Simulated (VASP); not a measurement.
# Band gap of Y2Ti2S2O5 at several levels of theory, part 3 of 3

How does the band gap of Y2Ti2S2O5 depend on the functional? The starting structure is a computed structure from the Materials Project. The atoms were first relaxed with LDA in that cell, in a run that isn't shown, and the relaxed structure is the one below. Meshes and data sets differ where the inputs say so.

VASP 6.6.1.

Results so far: LDA 0.570 eV; PBE 0.730 eV; r2SCAN 1.084 eV; TB-mBJ 1.539 eV; LDA+U (Ti d 4 eV) 1.203 eV; r2SCAN+U (Ti d 2 eV) 1.429 eV.

**8. Bands with LDA + spin-orbit coupling**

Level of this step: LDA, spin-orbit coupling; plane waves and PAW (Y_sv, Ti_sv, S, O) (VASP).

Spin-orbit coupling is switched on in this step.

INCAR reads:

```
SYSTEM = Y2Ti2S2O5
PREC = Accurate
ENCUT = 460
EDIFF = 1E-06
NELM = 100
ISMEAR = 0
SIGMA = 0.03
LREAL = .FALSE.
ALGO = Normal
GGA = CA
LNONCOLLINEAR = .TRUE.
MAGMOM = 0 0 0 0 0 0 0 0 0 0 0 0 0 0 0 0 0 0 0 0 0 0 0 0 0 0 0 0 0 0 0 0 0
NBANDS = 110
GGA_COMPAT = .FALSE.
LASPH = .TRUE.
LSORBIT = .TRUE.
LMAXMIX = 4
LORBIT = 11
LWAVE = .FALSE.
LCHARG = .FALSE.
KPAR = 8
```

POSCAR reads:

```
Y2Ti2S2O5
1.0
    0.0000000000     -3.7960040000      0.0000000000
   -3.7960040000      0.0000000000      0.0000000000
    1.8980020000     -1.8980020000    -11.5453300000
Y Ti S O
2 2 2 5
Direct
    0.3354689088      0.6645310912      0.3290621824
    0.6645310912      0.3354689088      0.6709378176
    0.0785579383      0.9214420617      0.8428841235
    0.9214420617      0.0785579383      0.1571158765
    0.2035877132      0.7964122868      0.5928245736
    0.7964122868      0.2035877132      0.4071754264
    0.0990768576      0.4009231424      0.8018462848
    0.4009231424      0.0990768576      0.1981537152
    0.5990768576      0.9009231424      0.8018462848
    0.9009231424      0.5990768576      0.1981537152
    0.0000000000      0.0000000000      0.0000000000
```

KPOINTS reads:

```
Automatic mesh
0
Gamma
6 6 6
0 0 0
```

KPOINTS_OPT reads:

```
Line mode
8
Line-mode
Reciprocal
  0.00000000   0.00000000   0.00000000 GAMMA
 -0.50000000  -0.50000000   0.00000000 X

 -0.50000000  -0.50000000   0.00000000 X
 -0.48648704  -0.51351296   0.01351296 Y

 -0.48648704  -0.51351296   0.01351296 Y
  0.00000000  -0.51351296   0.25675648 S

  0.00000000  -0.51351296   0.25675648 S
  0.00000000   0.00000000   0.00000000 GAMMA

  0.00000000   0.00000000   0.00000000 GAMMA
  0.00000000   0.00000000  -0.50000000 Z

  0.00000000   0.00000000  -0.50000000 Z
  0.00000000  -0.48648704  -0.25675648 S1

  0.00000000  -0.48648704  -0.25675648 S1
  0.00000000  -0.50000000   0.00000000 N

  0.00000000  -0.50000000   0.00000000 N
 -0.50000000  -0.50000000  -0.25000000 P

 -0.50000000  -0.50000000  -0.25000000 P
 -0.48648704  -0.48648704  -0.50000000 Y1

 -0.48648704  -0.48648704  -0.50000000 Y1
  0.00000000   0.00000000  -0.50000000 Z

 -0.50000000  -0.50000000   0.00000000 X
 -0.50000000  -0.50000000  -0.25000000 P
```

PAW data sets: Y_sv, Ti_sv, S and O (LDA family, release 64).

Started as:

```bash
$ mpirun -np 8 vasp_ncl
```

The log of the run:

```text
[... set-up lines as in an earlier step ...]
 entering main loop
       N       E                     dE             d eps       ncg     rms          rms(c)
DAV:   1     0.961066608140E+03    0.96107E+03   -0.40193E+04  6616   0.154E+03
DAV:   2     0.453357429004E+02   -0.91573E+03   -0.86272E+03  7020   0.466E+02
DAV:   3    -0.110095478293E+03   -0.15543E+03   -0.15268E+03  8270   0.179E+02
DAV:   4    -0.122661619801E+03   -0.12566E+02   -0.12532E+02 10080   0.496E+01
[...]
DAV:  16    -0.102125168786E+03   -0.19872E-05   -0.24390E-05  9032   0.275E-02    0.164E-02
DAV:  17    -0.102125169789E+03   -0.10031E-05   -0.79902E-06  8088   0.150E-02    0.688E-03
DAV:  18    -0.102125169795E+03   -0.52860E-08   -0.19432E-06  6728   0.771E-03
   1 F= -.10212517E+03 E0= -.10212517E+03  d E =-.143856E-18  mag=     0.0000     0.0000    -0.0000
 Start KPOINTS_OPT (optional k-point list driver)
k-point batch [1-30\88]
       N       E                     dE             ncg
DAV:   1    -0.246538304609E+04   -0.66902E+05     6600
DAV:   2    -0.278716916522E+05   -0.25406E+05     6896
DAV:   3    -0.319695717831E+05   -0.40979E+04     9158
DAV:   4    -0.323987804922E+05   -0.42921E+03     9608
[...]
DAV:   9    -0.324334483897E+05   -0.14298E-03     8800
DAV:  10    -0.324334483999E+05   -0.10134E-04     7152
DAV:  11    -0.324334484006E+05   -0.76297E-06     4504
[...]
k-point batch [61-88\88]
       N       E                     dE             ncg
DAV:   1     0.234992960540E+04   -0.74488E+05     6176
DAV:   2    -0.212979065116E+05   -0.23648E+05     6444
DAV:   3    -0.251210623510E+05   -0.38232E+04     8610
DAV:   4    -0.255167314007E+05   -0.39567E+03     8746
[...]
DAV:   9    -0.255477350528E+05   -0.13428E-03     8352
DAV:  10    -0.255477350617E+05   -0.89168E-05     6704
DAV:  11    -0.255477350622E+05   -0.55496E-06     4072
```

Run time: 10 min. Hardware: 8 MPI ranks of Intel Xeon Platinum 8259CL at 2.50GHz (Skylake/Cascade Lake), shared host; peak memory 10 GiB; 80 min of CPU time.

OUTCAR, selected parts (step 8):

```text
  Total       -9.2307590     -9.2307590     -8.6209158      0.0000000     -0.0000000      0.0000000
  in kB      -88.8972494    -88.8972494    -83.0241258      0.0000000     -0.0000000      0.0000000
  external PRESSURE =     -86.9395415 kB  Pullay stress =       0.0000000 kB

 POSITION                                       TOTAL-FORCE (eV/Angst)
 -----------------------------------------------------------------------------------
     -1.89800     -1.89800     -3.79913         0.000000      0.000000     -0.004999
     -0.00000     -3.79600     -7.74620         0.000000      0.000000      0.004999
     -1.89800     -1.89800     -9.73138         0.000000     -0.000000     -0.006737
     -0.00000     -3.79600     -1.81395        -0.000000      0.000000      0.006737
     -1.89800     -1.89800     -6.84436        -0.000000      0.000000     -0.007266
      0.00000     -3.79600     -4.70097         0.000000     -0.000000      0.007266
     -0.00000     -1.89800     -9.25758        -0.000000      0.000000     -0.002186
      0.00000     -1.89800     -2.28775         0.000000     -0.000000      0.002186
     -1.89800     -3.79600     -9.25758        -0.000000      0.000000     -0.002186
     -1.89800     -3.79600     -2.28775         0.000000     -0.000000      0.002186
      0.00000      0.00000      0.00000         0.000000     -0.000000      0.000000
 -----------------------------------------------------------------------------------
    total drift:                               -0.000000     -0.000000      0.000000

  FREE ENERGIE OF THE ION-ELECTRON SYSTEM (eV)
  ---------------------------------------------------
  free  energy   TOTEN  =      -102.1251697945 eV

[...]
5        0.000   0.000   0.000   0.000   0.000
    6        0.000   0.000   0.000   0.000   0.000
    7        0.000   0.000   0.000   0.000   0.000
    8        0.000  -0.000   0.000   0.000  -0.000
    9        0.000  -0.000   0.000   0.000  -0.000
   10        0.000   0.000   0.000   0.000   0.000
   11        0.000   0.000   0.000   0.000   0.000
--------------------------------------------------
tot          0.000   0.000   0.000   0.000   0.000

 magnetization (y)
# of ion       s       p       d       f       tot
--------------------------------------------------
    1        0.000   0.000   0.000   0.000   0.000
    2        0.000   0.000   0.000   0.000   0.000
    3        0.000   0.000   0.000   0.000   0.000
    4        0.000  -0.000   0.000   0.000  -0.000
    5        0.000   0.000   0.000   0.000   0.000
    6        0.000   0.000   0.000   0.000   0.000
    7        0.000   0.000   0.000   0.000   0.000
    8        0.000   0.000   0.000   0.000   0.000
    9        0.000   0.000   0.000   0.000   0.000
   10        0.000   0.000   0.000   0.000   0.000
   11        0.000   0.000   0.000   0.000   0.000
--------------------------------------------------
tot          0.000   0.000   0.000   0.000   0.000

 magnetization (z)
# of ion       s       p       d       f       tot
--------------------------------------------------
    1       -0.000   0.000   0.000   0.000  -0.000
    2        0.000   0.000   0.000   0.000   0.000
    3        0.000   0.000   0.000   0.000   0.000
    4        0.000   0.000   0.000   0.000   0.000
    5        0.000   0.000   0.000   0.000   0.000
    6        0.000   0.000   0.000   0.000   0.000
    7        0.000   0.000   0.000   0.000   0.000
    8        0.000   0.000   0.000   0.000   0.000
    9        0.000   0.000   0.000   0.000   0.000
   10        0.000   0.000   0.000   0.000   0.000
   11        0.000  -0.000   0.000   0.000  -0.000
--------------------------------------------------
tot         -0.000  -0.000   0.000   0.000  -0.000

[... 1 part as in an earlier step ...]

[... 2 further parts left out ...]
[key lines of the parts left out:]
E-fermi :   4.1498
```

LDA + spin-orbit coupling gives a direct gap of 0.525 eV. The least gap is -0.045 eV from that of LDA.

**9. Bands with r2SCAN + spin-orbit coupling**

INCAR: that of step 8 with these lines changed.

```diff
@@ -9,3 +9,4 @@
 ALGO = Normal
-GGA = CA
+METAGGA = R2SCAN
+LASPH = .TRUE.
 LNONCOLLINEAR = .TRUE.
@@ -14,3 +15,2 @@
 GGA_COMPAT = .FALSE.
-LASPH = .TRUE.
 LSORBIT = .TRUE.
```

POSCAR is that of step 8.

KPOINTS is that of step 8.

KPOINTS_OPT is that of step 8.

PAW data sets: Y_sv, Ti_sv, S and O (PBE family, release 64).

Started as:

```bash
$ mpirun -np 8 vasp_ncl
```

The log of the run:

```text
[... set-up lines as in an earlier step ...]
 entering main loop
       N       E                     dE             d eps       ncg     rms          rms(c)
DAV:   1     0.937502761895E+03    0.93750E+03   -0.40951E+04  6616   0.158E+03
DAV:   2    -0.167124660993E+02   -0.95422E+03   -0.90171E+03  7064   0.481E+02
DAV:   3    -0.178813981741E+03   -0.16210E+03   -0.15939E+03  8398   0.187E+02
DAV:   4    -0.193452110812E+03   -0.14638E+02   -0.14593E+02 10640   0.526E+01
[...]
DAV:  16    -0.147796888954E+03    0.10869E-04   -0.52326E-05  9400   0.390E-02    0.121E-02
DAV:  17    -0.147796891209E+03   -0.22553E-05   -0.11143E-05  7944   0.152E-02    0.520E-03
DAV:  18    -0.147796891607E+03   -0.39779E-06   -0.25203E-06  6816   0.111E-02
   1 F= -.14779689E+03 E0= -.14779689E+03  d E =-.831029E-11  mag=     0.0000     0.0000    -0.0000
 Start KPOINTS_OPT (optional k-point list driver)
k-point batch [1-30\88]
       N       E                     dE             ncg
DAV:   1    -0.296370811376E+04   -0.67400E+05     6600
DAV:   2    -0.295303391740E+05   -0.26567E+05     6890
DAV:   3    -0.339015057234E+05   -0.43712E+04     9068
DAV:   4    -0.343653481878E+05   -0.46384E+03     9616
[...]
DAV:   9    -0.344049613544E+05   -0.15707E-03     8664
DAV:  10    -0.344049613650E+05   -0.10528E-04     7216
DAV:  11    -0.344049613657E+05   -0.71755E-06     4432
[...]
k-point batch [61-88\88]
       N       E                     dE             ncg
DAV:   1     0.187156864054E+04   -0.74966E+05     6184
DAV:   2    -0.228679939837E+05   -0.24740E+05     6454
DAV:   3    -0.269282702720E+05   -0.40603E+04     8546
```

It took 31 min on 8 MPI ranks.

The run was stopped at its time limit.

**10. Bands with TB-mBJ + spin-orbit coupling**

INCAR: that of step 9 with these lines changed.

```diff
@@ -4,3 +4,3 @@
 EDIFF = 1E-06
-NELM = 100
+NELM = 150
 ISMEAR = 0
@@ -9,3 +9,3 @@
 ALGO = Normal
-METAGGA = R2SCAN
+METAGGA = MBJ
 LASPH = .TRUE.
```

POSCAR is that of step 9.

KPOINTS is that of step 9.

KPOINTS_OPT is that of step 9.

Started as:

```bash
$ mpirun -np 8 vasp_ncl
```

The log of the run:

```text
[... set-up lines as in an earlier step ...]
 entering main loop
       N       E                     dE             d eps       ncg     rms          rms(c)
DAV:   1     0.158078687455E+04    0.15808E+04   -0.39765E+04  6616   0.154E+03
DAV:   2     0.641412339844E+03   -0.93937E+03   -0.89298E+03  7212   0.470E+02
DAV:   3     0.488069473179E+03   -0.15334E+03   -0.15124E+03  8480   0.183E+02
DAV:   4     0.473272432453E+03   -0.14797E+02   -0.14746E+02 11008   0.516E+01
[...]
DAV:  79     0.506544769808E+03    0.12855E-01   -0.95972E-05  8656   0.546E-02    0.132E-01
DAV:  80     0.506565246448E+03    0.20477E-01   -0.45064E-05  7868   0.319E-02    0.853E-02
DAV:  81     0.506614062291E+03    0.48816E-01   -0.21827E-04  8542   0.101E-01    0.500E-02
 hard stop encountered!  aborting job ...
 -----------------------------------------------------------------------------
|                                                                             |
|           W    W    AA    RRRRR   N    N  II  N    N   GGGG   !!!           |
[...]
|           WW  WW  A    A  R   R   N   NN  II  N   NN  G    G                |
|           W    W  A    A  R    R  N    N  II  N    N   GGGG   !!!           |
|                                                                             |
|     The electronic self-consistency was not achieved in the given           |
|     number of steps (NELM). The forces and other quantities evaluated       |
|     might not be reliable so examine the results carefully. If you find     |
|     spurious results, we suggest increasing NELM, if you were close to      |
|     convergence or switching to a different ALGO or adjusting the           |
|     density mixing parameters otherwise.                                    |
|                                                                             |
 -----------------------------------------------------------------------------

 soft stop encountered!  aborting job ...
   1 F= 0.50661406E+03 E0= 0.50661406E+03  d E =-.306105E-11  mag=    -0.0000    -0.0000    -0.0000
 Start KPOINTS_OPT (optional k-point list driver)
k-point batch [1-30\88]
       N       E                     dE             ncg
DAV:   1    -0.926687256446E+03   -0.65363E+05     6600
DAV:   2    -0.271184830365E+05   -0.26192E+05     6942
DAV:   3    -0.313426497618E+05   -0.42242E+04     9020
```

Run time: 31 min. Hardware: 8 MPI ranks.

The run was stopped at its time limit.

**11. Comparison**

```
                       level            ended  gap (eV)  least direct gap (eV)   mesh  core minutes
                         LDA        converged      0.57                   0.57  6×6×6          22.4
                         PBE        converged      0.73                   0.73  6×6×6          24.0
                      r2SCAN        converged     1.084                  1.084  6×6×6          65.2
                      TB-mBJ        converged     1.539                  1.553  6×6×6         126.0
           LDA+U (Ti d 4 eV)        converged     1.203                  1.203  6×6×6          27.5
        r2SCAN+U (Ti d 2 eV)        converged     1.429                  1.429  6×6×6          58.7
   LDA + spin-orbit coupling        converged     0.525                  0.525  6×6×6          80.5
r2SCAN + spin-orbit coupling  cut off by time         -                      -  6×6×6         248.0
TB-mBJ + spin-orbit coupling  cut off by time         -                      -  6×6×6         248.0
```

Core minutes are wall time times ranks of the run shown, on a shared host.

**12. Outcome**

| Quantity | Value |
| --- | --- |
| gap, LDA | 0.570 eV |
| gap, PBE | 0.730 eV |
| gap, r2SCAN | 1.084 eV |
| gap, TB-mBJ | 1.539 eV |
| gap, LDA+U (Ti d 4 eV) | 1.203 eV |
| gap, r2SCAN+U (Ti d 2 eV) | 1.429 eV |
| gap, LDA + spin-orbit coupling | 0.525 eV |

Without spin-orbit coupling the gap of Y2Ti2S2O5 runs from 0.570 eV (LDA) to 1.539 eV (TB-mBJ). Spin-orbit coupling changes the LDA gap by -0.045 eV. These are gaps between Kohn-Sham or generalised Kohn-Sham levels of a static lattice, without excitons or temperature. No result to use came from r2SCAN + spin-orbit coupling and TB-mBJ + spin-orbit coupling. Further runs on this material are not shown.

[Lines on the potential files, build, host, timing and source positions are cut from VASP's logs without a mark.]

[Logs are printed without paths, hosts, clocks, repeated set-up lines and the standing remarks that a program may print on its own settings, such as how far it seeks lower states.]

[Hosts, paths, dates, database ids (printed as entryN), source tags and the programs' standing remarks are cut or masked in the printed files.]
